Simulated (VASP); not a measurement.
# YTe (I4/mmm) in VASP: further runs

The runs below take YTe through single point, with PBEsol.

Program: VASP 6.6.1. These are calculated values, not measurements. Logs are shortened: lines on timing, memory, paths and dates and some standing lists are left out, and cuts for length are marked.

## (1) The cell of the first run

The structure is tetragonal, space group I4/mmm (No. 139). The conventional cell has a = 3.965 Å, b = 3.965 Å, c = 6.339 Å, α = 90.00°, β = 90.00°, γ = 90.00°. Y (site symmetry 4/mmm) has 6 Te at 2.80 to 3.17 Å within 3.7 Å. Te (site symmetry 4/mmm) has 6 Y at 2.80 to 3.17 Å within 3.7 Å.

## (2) Single point, PBEsol (strain -0.080 along x and y, +0.040 along z)

Input file INCAR:

```
SYSTEM = YTe
PREC = Accurate
ENCUT = 520
EDIFF = 1E-6
ISMEAR = 0
SIGMA = 0.15
LREAL = .FALSE.
LASPH = .TRUE.
NELM = 100
ALGO = Normal
ISIF = 2
LWAVE = .FALSE.
LCHARG = .FALSE.
GGA = PS
NBANDS = 16
```

Input file KPOINTS:

```
Automatic mesh
0
G
  14 14 14
  0 0 0
```

Input file POSCAR:

```
YTe
1.0
    0.0000000000      2.8037000000      3.1694000000
    2.8037000000      0.0000000000      3.1694000000
    2.8037000000      2.8037000000      0.0000000000
Y Te
1 1
Direct
    0.0000000000      0.0000000000      0.0000000000
    0.5000000000      0.5000000000      0.5000000000
```

Potentials or basis: VASP PAW PBE potentials, release 64 (Y_sv, Te).

The run is started by

```console
$ cat potpaw_PBE.64/Y_sv/POTCAR potpaw_PBE.64/Te/POTCAR > POTCAR
$ mpirun -np 1 vasp_std > vasp.out
```

OUTCAR:

```text
SYSTEM = YTe
   PREC = Accurate
   ENCUT = 520
   EDIFF = 1E-6
   ISMEAR = 0
   LREAL = .FALSE.
   LASPH = .TRUE.
   NELM = 100
   ISIF = 2
   GGA = PS

 ion  position               nearest neighbor table
   1  0.000  0.000  0.000-   2 2.80   2 2.80   2 2.80   2 2.80   2 3.17   2 3.17
   2  0.500  0.500  0.500-   1 2.80   1 2.80   1 2.80   1 2.80   1 3.17   1 3.17

  LATTYP: Found a body centered tetragonal cell.
 ALAT       =     3.9650305648
 C/A-ratio  =     1.5986762009

  Lattice vectors:

 A1 = (  -2.8037000000,   0.0000000000,   3.1694000000)
 A2 = (   2.8037000000,   0.0000000000,   3.1694000000)
 A3 = (   0.0000000000,   2.8037000000,  -3.1694000000)

Analysis of symmetry for initial positions (statically):
=====================================================================
 Subroutine PRICEL returns:
 Original cell was already a primitive cell.

 Routine SETGRP: Setting up the symmetry group for a
 body centered tetragonal supercell.

 Subroutine GETGRP returns: Found 16 space group operations
 (whereof 16 operations were pure point group operations)
 out of a pool of 16 trial point group operations.

The static configuration has the point symmetry D_4h.

Analysis of symmetry for dynamics (positions and initial velocities):
=====================================================================
 Subroutine PRICEL returns:
 Original cell was already a primitive cell.

 Routine SETGRP: Setting up the symmetry group for a
 body centered tetragonal supercell.

 Subroutine GETGRP returns: Found 16 space group operations
 (whereof 16 operations were pure point group operations)
 out of a pool of 16 trial point group operations.

The dynamic configuration has the point symmetry D_4h.

 Subroutine INISYM returns: Found 16 space group operations
 (whereof 16 operations are pure point group operations),
 and found     1 'primitive' translations

----------------------------------------------------------------------------------------

                                     Primitive cell

  volume of cell :      49.8276

  direct lattice vectors                    reciprocal lattice vectors
     0.000000000  2.803700000  3.169400000    -0.178335771  0.178335771  0.157758566
     2.803700000  0.000000000  3.169400000     0.178335771 -0.178335771  0.157758566
     2.803700000  2.803700000  0.000000000     0.178335771  0.178335771 -0.157758566

  length of vectors
     4.231528099  4.231528099  3.965030565     0.297481192  0.297481192  0.297481192

  position of ions in fractional coordinates (direct lattice)
     0.000000000  0.000000000  0.000000000
     0.500000000  0.500000000  0.500000000

  ion indices of the primitive-cell ions
   primitive index   ion index
                 1           1
                 2           2

----------------------------------------------------------------------------------------

 KPOINTS: Automatic mesh

Automatic generation of k-mesh.
 Grid dimensions read from file:
 generate k-points for:   14   14   14

 Generating k-lattice:

  Cartesian coordinates                     Fractional coordinates (reciprocal lattice)
    -0.012738269  0.012738269  0.011268469     0.071428571 -0.000000000  0.000000000
     0.012738269 -0.012738269  0.011268469    -0.000000000  0.071428571  0.000000000
     0.012738269  0.012738269 -0.011268469     0.000000000  0.000000000  0.071428571

  Length of vectors
     0.021248657  0.021248657  0.021248657

  Shift w.r.t. Gamma in fractional coordinates (k-lattice)
     0.000000000  0.000000000  0.000000000

 Subroutine IBZKPT returns following result:
 ===========================================

 Found    244 irreducible k-points:

 Following reciprocal coordinates:
            Coordinates               Weight
  0.000000  0.000000  0.000000      1.000000
  0.071429  0.000000  0.000000      8.000000
  0.142857  0.000000  0.000000      8.000000
  0.214286  0.000000  0.000000      8.000000
  0.285714  0.000000  0.000000      8.000000
  0.357143  0.000000  0.000000      8.000000
[... 16 lines left out ...]
  0.214286  0.142857  0.000000      8.000000
  0.285714  0.142857  0.000000      8.000000
 [... further k-points ...]
   k-points           NKPTS =    244   k-points in BZ     NKDIM =    244   number of bands    NBANDS=     16
   number of dos      NEDOS =    301   number of ions     NIONS =      2
   total plane-waves  NPLWV =  30720
   dimension x,y,z NGX =    32 NGY =   32 NGZ =   30
   dimension x,y,z NGXF=    64 NGYF=   64 NGZF=   60
   ions per type =               1   1
   NGX,Y,Z   is equivalent  to a cutoff of  12.57, 12.57, 12.58 a.u.
   NGXF,Y,Z  is equivalent  to a cutoff of  25.14, 25.14, 25.16 a.u.
 SYSTEM =  YTe
   PREC   = accura    normal or accurate (medium, high low for compatibility)
   ISTART =      0    job   : 0-new  1-cont  2-samecut
   ICHARG =      2    charge: 1-file 2-atom 10-const
   ISPIN  =      1    spin polarized calculation?
   LNONCOLLINEAR =      F non collinear calculations
   LSORBIT =      F    spin-orbit coupling
   LASPH  =      T    aspherical Exc in radial PAW
   ENCUT  =  520.0 eV  38.22 Ry    6.18 a.u.   7.87  7.87  7.37*2*pi/ulx,y,z
   NELM   =    100;   NELMIN=  2; NELMDL= -5     # of ELM steps
   EDIFF  = 0.1E-05   stopping-criterion for ELM
   LREAL  =      F    real-space projection
[... 7 lines left out ...]
   TEBEG  =    0.0;   TEEND  =   0.0 temperature during run
   PSTRESS=    0.0 pullay stress
   NELECT =      17.0000    total number of electrons
   NUPDOWN=      -1.0000    fix difference up-down
   EMIN   =  10.00;   EMAX   =-10.00  energy-range for DOS
   EFERMI =   0.00;   METHOD = LEGACY
   ISMEAR =     0;   SIGMA  =   0.15  broadening in eV -4-tet -1-fermi 0-gaus
   EFERMI_NEDOS =   21; number of points for ismear=-14 and -15
   IALGO  =     38    algorithm
   IMIX   =      4    mixing-type and parameters
     AMIX     =   0.40;   BMIX     =  1.00
     AMIX_MAG =   1.60;   BMIX_MAG =  1.00
  volume/ion in A,a.u.               =      24.91       168.13
  Fermi-wavevector in a.u.,A,eV,Ry     =   1.143934  2.161722 17.804390  1.308586
  Thomas-Fermi vector in A             =   2.280628
   LORBIT       =      0    0 simple, 1 ext, 2 COOP (PROOUT), +10 PAW based schemes
   GGA     = PS    functional components
   LHFCALC =     F    Hartree Fock is set to
   AEXX    =    0.0000 exact exchange contribution
   IVDW    =     0    specifies the selected vdW correction
   LEPSILON=     F    determine dielectric tensor
   LRPA    =     F    only Hartree local field effects (RPA)
 non-spin polarized calculation
 Gauss-broadening in eV      SIGMA  =   0.15
  energy-cutoff  :      520.00
  volume of cell :       49.83
 maximum number of plane-waves:      1366
   NGX = 15   NGY = 15   NGZ = 15

 number of electron      17.0000000 magnetization

 Free energy of the ion-electron system (eV)
  ---------------------------------------------------
  ext. energy  EPLUGINS =         0.00000000
  ---------------------------------------------------
  free energy    TOTEN  =       -12.52583292 eV

  energy without entropy =      -12.51437096  energy(sigma->0) =      -12.52010194

 E-fermi :   7.9887     XC(G=0): -10.5817

 val. band max:        7.9836062577   @ k =   0.3571   0.2143   0.1429
 cond. band min:       7.9956029866   @ k =  -0.4286   0.2857   0.0000
 fundamental gap:      0.0119967288
 Fermi energy:         7.9887100640

 k-point     1 :       0.0000    0.0000    0.0000
  band No.  band energies     occupation
      1     -35.2211      2.00000
      2     -15.3355      2.00000
      3     -15.3355      2.00000
      4     -15.2683      2.00000
      5      -5.7558      2.00000
      6       5.7585      2.00000
[... 8 lines left out ...]
     15      13.2616      0.00000
     16      17.9105      0.00000

 k-point     2 :       0.0714    0.0000    0.0000
  band No.  band energies     occupation
      1     -35.2203      2.00000
      2     -15.3489      2.00000
      3     -15.3341      2.00000
      4     -15.2714      2.00000
      5      -5.6898      2.00000
      6       5.4024      2.00000
[... 8 lines left out ...]
     15      13.4848      0.00000
     16      17.2950      0.00000

 k-point     3 :       0.1429    0.0000    0.0000
  band No.  band energies     occupation
      1     -35.2182      2.00000
      2     -15.3882      2.00000
      3     -15.3302      2.00000
      4     -15.2783      2.00000
      5      -5.4990      2.00000
      6       4.5559      2.00000
[... 8 lines left out ...]
     15      14.0648      0.00000
     16      16.2924      0.00000

 k-point     4 :       0.2143    0.0000    0.0000
  band No.  band energies     occupation
      1     -35.2152      2.00000
      2     -15.4456      2.00000
      3     -15.3245      2.00000
      4     -15.2860      2.00000
      5      -5.2056      2.00000
      6       3.5724      2.00000
[... 8 lines left out ...]
     15      14.5441      0.00000
     16      15.7832      0.00000

 k-point     5 :       0.2857    0.0000    0.0000
  band No.  band energies     occupation
      1     -35.2118      2.00000
      2     -15.5088      2.00000
      3     -15.3183      2.00000
      4     -15.2937      2.00000
      5      -4.8474      2.00000
      6       2.6472      2.00000
[... 8 lines left out ...]
     15      14.7653      0.00000
     16      15.9479      0.00000

 k-point     6 :       0.3571    0.0000    0.0000
  band No.  band energies     occupation
      1     -35.2087      2.00000
      2     -15.5645      2.00000
      3     -15.3126      2.00000
      4     -15.3002      2.00000
      5      -4.4825      2.00000
      6       1.8737      2.00000
[... 8 lines left out ...]
     15      14.0905      0.00000
     16      15.4005      0.00000
[... 267 lines left out ...]
 k-point    21 :      -0.0714    0.0714    0.0000
  band No.  band energies     occupation
      1     -35.2188      2.00000
      2     -15.3832      2.00000
      3     -15.3281      2.00000
      4     -15.2731      2.00000
      5      -5.5499      2.00000
      6       4.8875      2.00000
[... 8 lines left out ...]
     15      13.8922      0.00000
     16      16.7881      0.00000

 k-point    22 :       0.1429    0.1429    0.0000
  band No.  band energies     occupation
      1     -35.2185      2.00000
      2     -15.3444      2.00000
      3     -15.3444      2.00000
      4     -15.3022      2.00000
      5      -5.5605      2.00000
      6       4.0178      2.00000
[... 8 lines left out ...]
     15      14.0828      0.00000
     16      15.7431      0.00000

 k-point    23 :       0.2143    0.1429    0.0000
  band No.  band energies     occupation
      1     -35.2167      2.00000
      2     -15.3683      2.00000
      3     -15.3467      2.00000
      4     -15.3114      2.00000
      5      -5.4161      2.00000
      6       3.5340      2.00000
[... 8 lines left out ...]
     15      14.5752      0.00000
     16      14.8564      0.00000

 k-point    24 :       0.2857    0.1429    0.0000
  band No.  band energies     occupation
      1     -35.2141      2.00000
      2     -15.4178      2.00000
      3     -15.3448      2.00000
      4     -15.3159      2.00000
      5      -5.1737      2.00000
      6       3.0423      2.00000
[... 8 lines left out ...]
     15      13.9097      0.00000
     16      15.3522      0.00000

 [... further k-points ...]
[... 5 lines left out ...]
  --------------------------------------------------------------------------------------
  -------------------------------------------------------------------------------------
  Total        7.3816944      7.3816944     -1.2275241      0.0000000      0.0000000     -0.0000000
  in kB      237.3539771    237.3539771    -39.4703031      0.0000000      0.0000000     -0.0000000
  external PRESSURE =     145.0792170 kB  Pullay stress =       0.0000000 kB

 VOLUME and BASIS-vectors are now :
 -----------------------------------------------------------------------------
  energy-cutoff  :      520.00
  volume of cell :       49.83
      direct lattice vectors                 reciprocal lattice vectors
     0.000000000  2.803700000  3.169400000    -0.178335771  0.178335771  0.157758566
     2.803700000  0.000000000  3.169400000     0.178335771 -0.178335771  0.157758566
     2.803700000  2.803700000  0.000000000     0.178335771  0.178335771 -0.157758566

 POSITION                                       TOTAL-FORCE (eV/Angst)
 -----------------------------------------------------------------------------------
      0.00000      0.00000      0.00000        -0.000000      0.000000      0.000000
      2.80370      2.80370      3.16940         0.000000      0.000000     -0.000000
 -----------------------------------------------------------------------------------
    total drift:                                0.000000     -0.000000     -0.000000

  FREE ENERGIE OF THE ION-ELECTRON SYSTEM (eV)
  ---------------------------------------------------
  free  energy   TOTEN  =       -12.5258329203 eV

  energy  without entropy=      -12.5143709597  energy(sigma->0) =      -12.52010194
```

It took 2.4 min on 1 thread of Intel Xeon 8259CL, shared host; peak memory 0.37 GiB.

What came out:

| Item | Value |
| --- | --- |
| Free energy | -12.5258 eV |
| Pressure | 14.5 GPa |
| Band gap on the k mesh | zero (an odd number of electrons rules out a gap without spin polarisation) |

Levels at points of the mesh, in eV from the Fermi level:
```tsv
k point	band 5	band 6	band 7	band 8	band 9	band 10	band 11	band 12	band 13	band 14
(0.00, 0.00, 0.00)	-13.74	-2.23	-1.80	-1.80	-1.05	-0.34	0.02	0.02	0.71	3.18
(0.50, 0.00, 0.00)	-12.07	-6.84	-4.54	-4.43	1.66	1.96	2.24	2.43	4.62	5.32
(0.50, 0.50, 0.00)	-12.90	-5.67	-2.76	-2.76	-2.34	1.35	2.41	2.98	2.98	4.20
(0.50, 0.00, 0.50)	-12.68	-5.00	-3.42	-3.38	-2.26	1.30	2.42	2.45	3.34	4.59
```

Caveat: the cell differs from its parent crystal (strain -0.080 along x and y, +0.040 along z); the stress differs along the axes, from -4 to 24 GPa; the PAW data sets were made with another functional, which shifts forces and pressure a little; spin-orbit coupling is left out, which moves the levels of the heavy elements; an odd number of electrons without spin polarisation forces a metal; a magnetic or distorted state may lie lower.

## (3) Single point, PBEsol (strain -0.080 along x and y, +0.080 along z)

Input file INCAR:

```
SYSTEM = YTe
ALGO = Normal
EDIFF = 1E-6
ENCUT = 520
GGA = PS
ISIF = 2
ISMEAR = 0
LASPH = .TRUE.
LCHARG = .FALSE.
LREAL = .FALSE.
LWAVE = .FALSE.
NBANDS = 16
NELM = 80
PREC = Accurate
SIGMA = 0.15
```

Input file KPOINTS:

```
k-points
0
G
  14 14 14
  0 0 0
```

Input file POSCAR:

```
YTe
1.0
    0.0000000000      2.8037000000      3.2913000000
    2.8037000000      0.0000000000      3.2913000000
    2.8037000000      2.8037000000      0.0000000000
Y Te
1 1
Direct
    0.0000000000      0.0000000000      0.0000000000
    0.5000000000      0.5000000000      0.5000000000
```

Potentials or basis: VASP PAW PBE potentials, release 64 (Y_sv, Te).

The run is started by

```console
$ cat potpaw_PBE.64/Y_sv/POTCAR potpaw_PBE.64/Te/POTCAR > POTCAR
$ mpirun -np 1 vasp_std > vasp.out
```

Run time: 2.5 min. Hardware: 1 thread of Intel Xeon 8259CL, shared host; peak memory 0.38 GiB.

The run converged. Its results:

```yaml
Free_energy: -12.4584 eV
Pressure: 12.5 GPa
Band_gap_on_the_k_mesh: zero (an odd number of electrons rules out a gap without spin polarisation)
```

Stress tensor (GPa, compression positive):
```
22.30  0.00  0.00
 0.00 22.30  0.00
 0.00  0.00 -7.00
```

Levels at points of the mesh, in eV from the Fermi level:
```tsv
k point	band 6	band 7	band 8	band 9	band 10	band 11	band 12	band 13
(0.00, 0.00, 0.00)	-2.29	-1.81	-1.81	-1.15	-0.58	0.20	0.20	0.77
(0.50, 0.00, 0.00)	-6.69	-4.47	-4.37	1.55	1.93	2.24	2.41	4.49
(0.50, 0.50, 0.00)	-5.62	-2.63	-2.63	-2.23	1.27	2.40	2.83	2.83
(0.50, 0.00, 0.50)	-4.87	-3.48	-3.33	-2.09	1.18	2.12	2.45	3.32
```

Caveat: the cell differs from its parent crystal (strain -0.080 along x and y, +0.080 along z); the stress differs along the axes, from -7 to 22 GPa; the PAW data sets were made with another functional, which shifts forces and pressure a little; spin-orbit coupling is left out, which moves the levels of the heavy elements; an odd number of electrons without spin polarisation forces a metal; a magnetic or distorted state may lie lower.

## (4) Single point, PBEsol (strain +0.000 along x and y, -0.080 along z)

Input file INCAR:

```
SYSTEM = YTe
PREC = Accurate ; ENCUT = 520
EDIFF = 1E-6 ; ISMEAR = 0
SIGMA = 0.15 ; LREAL = .False.
LASPH = .True. ; NELM = 80
ALGO = Normal ; ISIF = 2
LWAVE = .False. ; LCHARG = .True.
GGA = PS ; LELF = .True.
LVHAR = .True. ; NBANDS = 16
```

Input file KPOINTS:

```
Automatic mesh
0
Gamma
  14 14 14
  0 0 0
```

Input file POSCAR:

```
YTe
1.0
    0.0000000000      3.0475000000      2.8037000000
    3.0475000000      0.0000000000      2.8037000000
    3.0475000000      3.0475000000      0.0000000000
Y Te
1 1
Direct
    0.0000000000      0.0000000000      0.0000000000
    0.5000000000      0.5000000000      0.5000000000
```

The run is started by

```console
$ cat potpaw_PBE.64/Y_sv/POTCAR potpaw_PBE.64/Te/POTCAR > POTCAR
$ mpirun -np 1 vasp_std > vasp.out
```

Wall time 2.2 min (1 thread of Intel Xeon 8259CL, shared host); peak memory 0.37 GiB.

It converged, with:

* Free energy: -12.8337 eV
* Pressure: 8.0 GPa
* Band gap on the k mesh: zero (an odd number of electrons rules out a gap without spin polarisation)

Stress tensor (GPa, compression positive):
```
 0.72  0.00  0.00
 0.00  0.72  0.00
 0.00  0.00 22.57
```

Levels at points of the mesh, in eV from the Fermi level:
```tsv
k point	band 7	band 8	band 9	band 10	band 11	band 12
(0.00, 0.00, 0.00)	-2.14	-1.85	-0.56	-0.56	0.13	0.18
(0.50, 0.00, 0.00)	-4.39	-4.35	1.65	1.82	2.11	2.23
(0.50, 0.50, 0.00)	-3.58	-3.58	-2.19	1.60	1.82	2.73
(0.50, 0.00, 0.50)	-3.13	-3.08	-2.17	1.14	2.13	2.67
```

Caveat: the cell differs from its parent crystal (strain +0.000 along x and y, -0.080 along z); the stress differs along the axes, from 1 to 23 GPa; the PAW data sets were made with another functional, which shifts forces and pressure a little; spin-orbit coupling is left out, which moves the levels of the heavy elements; an odd number of electrons without spin polarisation forces a metal; a magnetic or distorted state may lie lower.

## (5) The runs side by side

| cell | gap on the mesh (eV) | pressure (GPa) |
| --- | --- | --- |
| a = 4.232, b = 4.232, c = 3.965 Å, angles 62.1, 62.1, 55.9°, 2 atoms | none | 14.5 |
| a = 4.324, b = 4.324, c = 3.965 Å, angles 62.7, 62.7, 54.6°, 2 atoms | none | 12.5 |
| a = 4.141, b = 4.141, c = 4.310 Å, angles 58.6, 58.6, 62.7°, 2 atoms | none | 8.0 |

Alike in all rows: task single point; level PBEsol; potentials or basis VASP PAW PBE potentials, release 64 (Y_sv, Te); no spin polarisation; k mesh 14 × 14 × 14; cutoff (eV) 520; smearing gaussian 0.15 eV.

Caveats: the PAW data sets were made with another functional, which shifts forces and pressure a little; spin-orbit coupling is left out, which moves the levels of the heavy elements; an odd number of electrons without spin polarisation forces a metal; a magnetic or distorted state may lie lower; the stress differs along the axes, from -4 to 24 GPa (at least some runs); the stress differs along the axes, from -7 to 22 GPa (at least some runs); the stress differs along the axes, from 1 to 23 GPa (at least some runs).

Total energies depend on the potentials used, so only differences within one code and one set of settings carry meaning.

The gap in the log of VASP goes by the Fermi energy; the results here count the filled bands.